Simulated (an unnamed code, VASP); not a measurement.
# BN: VASP beside the unnamed code, part 2 of 2

Aim: how closely do two programs agree when they are given the same cell, functional and k mesh? The structure shown is the end of the unnamed-code relaxation below.

VASP 6.6.1 and the unnamed code.

So far. Step 3 (VASP: single point, PBE, pair 1): The run ends at a pressure of 6.27 GPa.

### Step 6. VASP: single point, PBE, pair 2 (continued)

Level of this step: PBE; plane waves and PAW (B, N) (VASP).

Numbers of over 12 decimals in the logs are rounded to 6 here.

OUTCAR, selected parts (step 6):

```text
  Total        1.3738153      1.3738153      0.0209589      0.0000000      0.0000000      0.0000000
  in kB      190.9686047    190.9686047      2.9134119      0.0000000      0.0000000      0.0000000
  external PRESSURE =     128.2835404 kB  Pullay stress =       0.0000000 kB

 POSITION                                       TOTAL-FORCE (eV/Angst)
 -----------------------------------------------------------------------------------
      0.00000      0.00000      0.00000         0.000000      0.000000      0.000000
      0.88790      0.88790      0.91375        -0.000000     -0.000000     -0.000000
 -----------------------------------------------------------------------------------
    total drift:                               -0.000001     -0.000001      0.000001

  FREE ENERGIE OF THE ION-ELECTRON SYSTEM (eV)
  ---------------------------------------------------
  free  energy   TOTEN  =       -17.4258643357 eV

  energy  without entropy=      -17.4258643357  energy(sigma->0) =      -17.42586434

[... 1 part as in an earlier step ...]

[... 2 further parts left out ...]
[key lines of the parts left out:]
E-fermi :   9.9180
```

The run ends at a pressure of 12.83 GPa.

### Step 7. Differences

Compared:

```
              quantity  unnamed  VASP  difference
        pressure (GPa)   12.54  12.83       -0.29
gap on the k mesh (eV)   4.227  4.219      +0.008
```

A gap on the mesh is an upper bound, since the band edges may lie between its points.

### Step 8. The unnamed code: relaxation, PBE

This run makes the geometry at which the two programs are then compared. The cell compared in this pair holds 12.27 Å³, against 11.53 Å³ for the pair before.

The structure compared here is the end of the unnamed-code relaxation.

Contents of input.yaml:

```yaml
crystal:
  lattice:
    - [0.0, 1.8482836869, 1.8042117669]
    - [1.8482836869, 0.0, 1.8042117669]
    - [1.8482836869, 1.8482836869, 0.0]
  atoms:
    - { symbol: B, position: [0.0, 0.0, 0.0] }
    - { symbol: "N", position: [0.25, 0.25, 0.25] }
  conventional_axes: [[-1, 1, 1], [1, -1, 1], [1, 1, -1]]
kpoints:
  mp_grid: { grid: [12, 12, 12] }
hamiltonian:
  xc: pbe
  pseudopotentials: { kind: paw, paw: { folder: soft_1 } }
scf:
  occupations: { method: fixed }
output:
  forces: true
  stress: true
  eigenvalues: true
relax:
  adjacent_minimum: "off"
  f_tol: 0.001
  max_steps: 60
  cell: { stress_tol: 0.01, fix: [a, b, gamma] }
```

On the command line:

```sh
> dft run input.yaml --threads 4 --pin off --max-ram 10240MiB --backend cpu --events-out ev --progress --plain --runs-dir out
```

What it wrote:

```text
[...]
Crystal: 2 atoms, lattice volume = 12.327 Å³
Basis set: ecut = 420 eV, 259 PW (Γ), exchange–correlation on 36×36×36 points (8 copies of the dense FFT grid, shifted against one another)
Bands: 8, of which v1, the nominal top of the filled ones, is band 4 counted from 1 (3 counted from 0)
Symmetry: 8 space group operations
[...]
k-points: 163 of 1728 (time reversal used)
[...]
P = ⅓ Tr σ = -10.8310 GPa (-108.310 kbar)
--- Band table (eV; the first three rows and the last of 163) ---
[...]
--- Relaxed structure (4 steps of the walk, 4 accepted, 2 SCFs on fresh bases) ---
[...]
cell:  # Å, volume = 12.2731 Å³
    - [0, 1.8482836869, 1.796331]
    - [1.8482836869, 0, 1.796331]
    - [1.8482836869, 1.8482836869, 0]
  atoms:
    - { symbol: B, position: [0, 0, 0] }
    - { symbol: N, position: [0.25, 0.25, 0.25] }
[key lines of the parts left out:]
SCF converged after 5 iterations
Free energy (F): -542.255245 eV
Fermi energy:    10.738140 eV
```

Elapsed: 9.8 s, on 4 threads of Intel Xeon at 2.50GHz (Skylake/Cascade Lake), shared host; peak memory 0.33 GiB.

### Step 9. VASP: single point, PBE, pair 3

The same cell, functional and mesh now go to VASP, with its own data sets.

Contents of INCAR:

```
SYSTEM = BN
PREC = Accurate
ENCUT = 600
EDIFF = 1E-06
NELM = 120
ISMEAR = 0
SIGMA = 0.01
LREAL = .FALSE.
ALGO = Normal
GGA = PE
NBANDS = 10
LORBIT = 11
LWAVE = .FALSE.
LCHARG = .FALSE.
ISIF = 2
LASPH = .TRUE.
GGA_COMPAT = .FALSE.
EFERMI = MIDGAP
```

Contents of POSCAR:

```
BN
1.0
    0.0000000000      1.8482836869      1.7963311950
    1.8482836869      0.0000000000      1.7963311950
    1.8482836869      1.8482836869      0.0000000000
B N
1 1
Direct
    0.0000000000      0.0000000000      0.0000000000
    0.2500000000      0.2500000000      0.2500000000
```

Contents of KPOINTS:

```
Automatic mesh
0
Gamma
12 12 12
0 0 0
```

Potentials, in the order of the species: B and N (PBE family, release 64).

On the command line:

```sh
> mpirun -np 1 vasp_std
```

What it wrote:

```text
[... set-up lines as in an earlier step ...]
 entering main loop
       N       E                     dE             d eps       ncg     rms          rms(c)
DAV:   1     0.137563850486E+02    0.13756E+02   -0.53828E+03  3324   0.883E+02
DAV:   2    -0.177501470464E+02   -0.31507E+02   -0.30634E+02  3926   0.195E+02
DAV:   3    -0.183385749098E+02   -0.58843E+00   -0.58750E+00  3824   0.232E+01
DAV:   4    -0.183394292482E+02   -0.85434E-03   -0.85430E-03  3614   0.955E-01
[...]
DAV:  10    -0.174309537783E+02   -0.83524E-04   -0.12058E-04  3560   0.106E-01    0.146E-02
DAV:  11    -0.174309591469E+02   -0.53686E-05   -0.96755E-06  3840   0.272E-02    0.956E-03
DAV:  12    -0.174309591755E+02   -0.28526E-07   -0.17417E-06  2140   0.102E-02
   1 F= -.17430959E+02 E0= -.17430959E+02  d E =0.000000E+00
```

Parts of OUTCAR (step 9):

```text
  Total       -1.2419927     -1.2419927      0.0032872      0.0000000      0.0000000      0.0000000
  in kB     -162.1346880   -162.1346880      0.4291218      0.0000000      0.0000000      0.0000000
  external PRESSURE =    -107.9467514 kB  Pullay stress =       0.0000000 kB

 POSITION                                       TOTAL-FORCE (eV/Angst)
 -----------------------------------------------------------------------------------
      0.00000      0.00000      0.00000         0.000000      0.000000      0.000000
      0.92414      0.92414      0.89817        -0.000000     -0.000000     -0.000000
 -----------------------------------------------------------------------------------
    total drift:                                0.000000      0.000000      0.000000

  FREE ENERGIE OF THE ION-ELECTRON SYSTEM (eV)
  ---------------------------------------------------
  free  energy   TOTEN  =       -17.4309591755 eV

  energy  without entropy=      -17.4309591755  energy(sigma->0) =      -17.43095918

[... 1 part as in an earlier step ...]

[... 2 further parts left out ...]
[key lines of the parts left out:]
E-fermi :   9.0810
```

The run ends at a pressure of -10.79 GPa.

### Step 10. Differences

Both answers:

```
              quantity  unnamed   VASP  difference
        pressure (GPa)  -10.83  -10.79       -0.04
gap on the k mesh (eV)   3.943   3.937      +0.006
```

A gap on the mesh is an upper bound, since the band edges may lie between its points.

### Step 11. Outcome

```yaml
difference_in_gap_on_the_k_mesh_single_point_pbe_pair_1: 0.0072 eV
difference_in_gap_on_the_k_mesh_single_point_pbe_pair_2: 0.0077 eV
difference_in_gap_on_the_k_mesh_single_point_pbe_pair_3: 0.0065 eV
```

In words: The difference in gap on the k mesh is 0.0077 eV (single point, PBE, pair 2), within the 0.08 eV picked in this series as the mark of a large difference. 3 further pairs of this series are not shown here. How closely two codes agree says nothing of how well the functional describes the real material.

[Lines on the potential files, build, host, timing and source positions are cut from VASP's logs without a mark.]

[Logs are printed without paths, hosts, clocks, repeated set-up lines and the standing remarks that a program may print on its own settings, such as how far it seeks lower states.]

[Hosts, paths, dates, database ids (printed as entryN), source tags and the programs' standing remarks are cut or masked in the printed files.]

[VASP runs that did not converge can be left out without a line of their own.]
